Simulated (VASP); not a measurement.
# CdSi15C16 (a cell with a defect) in VASP: a series of runs, part 2 of 3

VASP 6.6.1.

## 3. Electric field gradients, PBE, collinear spin

INCAR

```
SYSTEM = CdSi15C16
ALGO = Normal
EDIFF = 1E-8
ENCUT = 520
GGA = PE
GGA_COMPAT = .FALSE.
ISIF = 2
ISMEAR = 0
ISPIN = 2
LASPH = .TRUE.
LCHARG = .FALSE.
LEFG = .TRUE.
LORBIT = 11
LREAL = .FALSE.
LWAVE = .FALSE.
MAGMOM = 0 0 0 0 0.01 0 0 0 0.01 0 0 0.01 0 0 0 0.1 0.01 0.25 0.2 0.02 0.01 0.01 0.31 0.04 0.01 0 0.01 0 0.06 0 0.13 0.04
NBANDS = 94
NELM = 200
NUPDOWN = 2.0
PREC = Accurate
SIGMA = 0.01
```

KPOINTS

```
Automatic mesh
0
Gamma
  1 1 1
  0.25 0.25 0.25
```

POSCAR

```
CdSi15C16
1.0
    6.1879230256      0.0000000581      0.0000000000
   -3.0939615631      5.3588985078      0.0000000000
    0.0000000000      0.0000000000     10.1287833594
Si Cd C
15 1 16
Direct
    0.3348834684      0.1652059057      0.9366441457
   -0.0002030043     -0.0032280089      0.6899039410
   -0.0050763270     -0.0048133948      0.1840990364
    0.3356271516      0.6662171887      0.9374042134
    0.1659325340      0.8368251842      0.4374636302
    0.0010730399      0.5011645451      0.6915810592
   -0.0042538341      0.5021321770      0.1861732356
    0.8339625347      0.1647267819      0.9373596835
    0.6624131868      0.3348310303      0.4379716910
    0.5008512150     -0.0005289149      0.6871148520
    0.4983831376      0.0001172194      0.1873505596
    0.8361675172      0.6659818816      0.9384108898
    0.6644742164      0.8327667667      0.4379436098
    0.5072671347      0.5029063738      0.6895203427
    0.5025080134      0.5023527526      0.1846384834
    0.1701779486      0.3317837649      0.4377461072
    0.3362359306      0.1660699975      0.7500014178
    0.1626824454      0.3323672205      0.2252272528
   -0.0249180897     -0.0390498757      0.5075782660
   -0.0001938691     -0.0022800282     -0.0014583300
    0.3370346188      0.6661670118      0.7505013322
    0.1640912242      0.8349143658      0.2499197072
   -0.0195182645      0.5191612734      0.5096396157
    0.0005508246      0.4995994609     -0.0003127393
    0.8349970532      0.1647972919      0.7503559494
    0.6637650578      0.3343896233      0.2503305659
    0.4991292340      0.0013684782      0.5010093128
    0.5003948123     -0.0004332291      0.0008251473
    0.8375497043      0.6657048524      0.7563116777
    0.6634050778      0.8337380156      0.2492388010
    0.5380053766      0.5249774611      0.5089278007
    0.5026009306      0.5000668273     -0.0014292578
```

Potentials or basis: VASP PAW PBE potentials, release 64 (Si, Cd, C).

Launch:

```bash
cat potpaw_PBE.64/Si/POTCAR potpaw_PBE.64/Cd/POTCAR potpaw_PBE.64/C/POTCAR > POTCAR
mpirun -np 1 vasp_std > vasp.out
```

OUTCAR:

```text
SYSTEM = CdSi15C16
   EDIFF = 1E-8
   ENCUT = 520
   GGA = PE
   ISIF = 2
   ISMEAR = 0
   ISPIN = 2
   LASPH = .TRUE.
   LORBIT = 11
   LREAL = .FALSE.
   NELM = 200
   NUPDOWN = 2.0
   PREC = Accurate

 ion  position               nearest neighbor table
   1  0.335  0.165  0.937-  28 1.89  17 1.89  32 1.90  20 1.90   2 3.08  12 3.09  14 3.09   8 3.09
                            10 3.09   4 3.09  11 3.09  15 3.09   4 3.10   8 3.10   3 3.10  12 3.10
   2  1.000  0.997  0.690-  19 1.86  25 1.89  29 1.90  17 1.90  14 3.05   6 3.07   1 3.08  12 3.08
                             8 3.08  10 3.09  10 3.10   5 3.10   6 3.12  13 3.12  16 3.12  14 3.14
   3  0.995  0.995  0.184-  18 1.85  20 1.88  22 1.89  30 1.90  15 3.05  12 3.05   7 3.05   8 3.06
                            11 3.09   1 3.10  11 3.10   5 3.11  13 3.12   7 3.13  16 3.14  15 3.14
   4  0.336  0.666  0.937-  32 1.89  21 1.89  28 1.90  24 1.90  15 3.07   6 3.07   8 3.08  14 3.09
                            12 3.09   1 3.09   1 3.10  12 3.10  11 3.10  10 3.10   8 3.10   7 3.11
   5  0.166  0.837  0.437-  19 1.84  23 1.86  27 1.90  22 1.90  16 3.05   9 3.08  13 3.09   2 3.10
                            11 3.10  13 3.10  10 3.10   9 3.11   7 3.11   3 3.11  16 3.14   6 3.14
   6  0.001  0.501  0.692-  23 1.85  29 1.88  21 1.90  25 1.90  14 3.06  12 3.06   4 3.07   2 3.07
                             8 3.07  10 3.09  10 3.10   2 3.12  14 3.13   5 3.14   9 3.15  16 3.15
   7  0.996  0.502  0.186-  18 1.85  24 1.89  26 1.89  22 1.90  12 3.05  15 3.05   3 3.05  11 3.09
                            11 3.10   8 3.10   4 3.11   9 3.11   5 3.11   3 3.13  15 3.14  16 3.15
   8  0.834  0.165  0.937-  20 1.89  25 1.89  28 1.90  24 1.90   3 3.06   6 3.07   2 3.08   4 3.08
                             1 3.09  12 3.09  12 3.09   1 3.10  10 3.10   7 3.10   4 3.10  11 3.11
   9  0.662  0.335  0.438-  31 1.84  23 1.86  27 1.90  26 1.90  16 3.04  13 3.07   5 3.08  14 3.08
[... 17 lines left out ...]
  19  0.975  0.961  0.508-  13 1.82   5 1.84   2 1.86  16 2.11
  20  1.000  0.998  0.999-  12 1.88   3 1.88   8 1.89   1 1.90
  21  0.337  0.666  0.751-  14 1.89   4 1.89   6 1.90  10 1.90
  22  0.164  0.835  0.250-   3 1.89   7 1.90   5 1.90  11 1.90
[... 8 lines left out ...]
  31  0.538  0.525  0.509-  13 1.81  14 1.84   9 1.84  16 2.10
  32  0.503  0.500  0.999-  15 1.88  12 1.89   4 1.89   1 1.90

  LATTYP: Found a hexagonal cell.
 ALAT       =     6.1879230256
 C/A-ratio  =     1.6368631797

  Lattice vectors:

 A1 = (   6.1879230256,   0.0000000581,   0.0000000000)
[... 1305 lines left out ...]
---------------------------------------------------------------------
 ion       V_xx      V_yy      V_zz      V_xy      V_xz      V_yz
---------------------------------------------------------------------
   1       3.612     4.873    -8.486     1.796    -1.018     0.572
   2       5.242     4.120    -9.362     2.043    -0.366    -7.463
   3       6.118    -4.433    -1.685     0.890     0.089     3.859
   4       3.829     4.159    -7.988     1.863    -0.436     0.269
   5      -1.846     3.388    -1.542     0.616     7.234     4.000
   6       2.390     6.312    -8.702     2.987    -5.181     2.536
[... 24 lines left out ...]
  31      11.720    -1.549   -10.171    10.318     6.527     4.997
  32       2.574     3.596    -6.170    -0.325     0.820     0.927
---------------------------------------------------------------------

 Electric field gradients after diagonalization (V/A^2)
 (convention: |V_zz| > |V_xx| > |V_yy|)
----------------------------------------------------------------------
 ion       V_xx      V_yy      V_zz     asymmetry (V_yy - V_xx)/ V_zz
----------------------------------------------------------------------
   1       6.147     2.462    -8.610       0.428
   2       8.636     4.055   -12.691       0.361
   3       6.218     0.972    -7.190       0.730
   4       5.865     2.149    -8.014       0.464
   5       8.042     1.349    -9.391       0.713
   6       7.928     3.499   -11.427       0.388
[... 24 lines left out ...]
  31     -12.659    -6.916    19.576       0.293
  32       3.739     2.599    -6.337       0.180
----------------------------------------------------------------------

           NMR quadrupolar parameters

 Cq : quadrupolar parameter    Cq=e*Q*V_zz/h
 eta: asymmetry parameters     (V_yy - V_xx)/ V_zz
 Q  : nuclear electric quadrupole moment in mb (millibarn)
----------------------------------------------------------------------
 ion       Cq(MHz)       eta       Q (mb)
----------------------------------------------------------------------
   1      -0.021       0.428       1.000
   2      -0.031       0.361       1.000
   3      -0.017       0.730       1.000
   4      -0.019       0.464       1.000
   5      -0.023       0.713       1.000
   6      -0.028       0.388       1.000
[... 24 lines left out ...]
  31       0.047       0.293       1.000
  32      -0.015       0.180       1.000
----------------------------------------------------------------------

 total charge

# of ion       s       p       d       tot
------------------------------------------
    1        0.717   0.957   0.000   1.673
    2        0.720   0.960   0.000   1.680
    3        0.721   0.971   0.000   1.692
    4        0.717   0.957   0.000   1.674
    5        0.715   0.978   0.000   1.693
    6        0.720   0.965   0.000   1.686
[... 24 lines left out ...]
   31        0.876   1.677   0.000   2.553
   32        0.854   1.674   0.000   2.528
--------------------------------------------------
tot         25.073  41.745   9.533  76.352

 magnetization (x)

# of ion       s       p       d       tot
------------------------------------------
    1       -0.000  -0.001   0.000  -0.001
    2       -0.000   0.001   0.000   0.000
    3       -0.001  -0.001   0.000  -0.002
    4       -0.000  -0.001   0.000  -0.001
    5       -0.002  -0.000   0.000  -0.002
    6       -0.001   0.000   0.000  -0.000
[... 24 lines left out ...]
   31        0.008   0.158   0.000   0.166
   32        0.002   0.026   0.000   0.028
--------------------------------------------------
tot          0.034   1.042   0.063   1.139
```

OSZICAR:

```text
N       E                     dE             d eps       ncg     rms          rms(c)
DAV:   1     0.478300783036E+03    0.47830E+03   -0.62672E+04  2256   0.132E+03
DAV:   2    -0.213944386568E+03   -0.69225E+03   -0.66067E+03  2680   0.253E+02
[... 14 lines left out ...]
DAV:  17    -0.235251045677E+03   -0.35726E-06   -0.50676E-07  2688   0.246E-03    0.177E-03
DAV:  18    -0.235251045819E+03   -0.14268E-06   -0.99889E-08  2736   0.107E-03    0.954E-04
DAV:  19    -0.235251045921E+03   -0.10139E-06   -0.19820E-08  1696   0.527E-04    0.452E-04
DAV:  20    -0.235251045940E+03   -0.19538E-07   -0.11404E-08  1528   0.345E-04    0.215E-04
DAV:  21    -0.235251045926E+03    0.14334E-07   -0.17198E-09  1344   0.145E-04    0.115E-04
DAV:  22    -0.235251045915E+03    0.11110E-07   -0.70143E-10  1344   0.945E-05    0.502E-05
DAV:  23    -0.235251045912E+03    0.24193E-08   -0.24371E-10  1344   0.516E-05
   1 F= -.23525105E+03 E0= -.23525105E+03  d E =-.490337E-16  mag=     2.0000
```

Wall time 9.1 min (1 thread of Intel Xeon Platinum 8559C (Emerald Rapids), shared host); peak memory 0.71 GiB.

What came out:

```yaml
Free_energy: -235.2510 eV
Pressure: 6.0 GPa
Largest_force: 0.640 eV/Å
Net_moment: 2.00 μB per cell
Site_moments: Si -0.00, +0.00, +0.01 (each value once); Cd +0.20; C +0.01, +0.21, +0.18, +0.03, +0.00, +0.20, +0.05, +0.17 (each value once) μB
Largest_electric_field_gradient_by_atom: Si -8.6, -12.7, -7.2, -8.0, -9.4, -11.4, -7.9, -9.5, -7.0, -5.2, -16.1, +16.3, -15.8, -6.8 (each value once); Cd +85.7; C -4.8, +22.5, +20.4, -6.5, -4.7, -5.5, +22.4, -6.4, -5.4, -6.2, -6.8, -12.7, +19.6, -6.3 (each value once) V/Å²
Valence_electrons_inside_the_program's_atomic_spheres: Si 1.67, 1.68, 1.69, 1.71 (each value once); Cd 10.65; C 2.52, 2.50, 2.54, 2.53, 2.51, 2.55 (each value once)
```

Forces in eV/Å, atoms in the order of the input:
```
Si  -0.071  0.096  0.046
Si   0.081 -0.162 -0.060
Si  -0.008 -0.011  0.083
Si  -0.100  0.040 -0.013
Si  -0.053 -0.476  0.201
Si   0.075 -0.082 -0.248
Si  -0.083  0.099 -0.084
Si  -0.137  0.094 -0.045
Si   0.480  0.211  0.183
Si   0.130 -0.024  0.003
Si  -0.149  0.082 -0.020
Si  -0.143 -0.074 -0.019
Si  -0.303  0.408 -0.388
Si   0.027 -0.056  0.291
Si  -0.121 -0.022 -0.062
Cd  -0.469  0.120 -0.072
C   -0.161  0.093 -0.108
C    0.202  0.090 -0.042
C    0.484  0.001  0.339
C    0.095  0.011  0.019
C   -0.133  0.069  0.050
C    0.146 -0.093 -0.051
C   -0.116  0.086 -0.296
C    0.032 -0.018 -0.026
C   -0.164  0.088  0.074
C    0.085 -0.086 -0.040
C   -0.110  0.025 -0.008
C    0.075 -0.033  0.002
C   -0.245  0.132  0.034
C    0.158 -0.092  0.133
C    0.424 -0.473  0.076
C    0.072 -0.043  0.048
```

Electric field gradients, principal values (V/Å²):
```csv
atom,least,middle,greatest (by size)
1 Si,2.462,6.147,-8.610
2 Si,4.055,8.636,-12.691
3 Si,0.972,6.218,-7.190
4 Si,2.149,5.865,-8.014
5 Si,1.349,8.042,-9.391
6 Si,3.499,7.928,-11.427
7 Si,2.885,6.529,-9.413
8 Si,2.321,5.589,-7.910
9 Si,1.198,8.335,-9.534
10 Si,1.319,5.689,-7.008
11 Si,0.110,5.110,-5.219
12 Si,6.364,9.778,-16.142
13 Si,-6.075,-10.252,16.326
14 Si,5.814,9.964,-15.777
15 Si,2.582,4.254,-6.836
16 Cd,-15.203,-70.462,85.666
17 C,1.302,3.484,-4.785
18 C,-10.595,-11.896,22.490
19 C,-7.991,-12.374,20.365
20 C,2.475,4.071,-6.546
21 C,1.846,2.865,-4.712
22 C,2.254,3.290,-5.544
23 C,-7.809,-14.601,22.410
24 C,2.521,3.831,-6.352
25 C,1.974,2.684,-4.658
26 C,2.325,3.071,-5.396
27 C,2.826,3.381,-6.208
28 C,3.250,3.595,-6.845
29 C,5.827,6.849,-12.676
30 C,2.605,2.928,-5.533
31 C,-6.916,-12.659,19.576
32 C,2.599,3.739,-6.337
```

Caveat: the k points lie up to 1.17 Å⁻¹ apart; without QUAD_EFG the Cq values of the log hold for a quadrupole moment of 1 mb, not for the nuclei; the total moment is fixed, so each spin has its own Fermi level.

(Continued in part 3 of 3.)
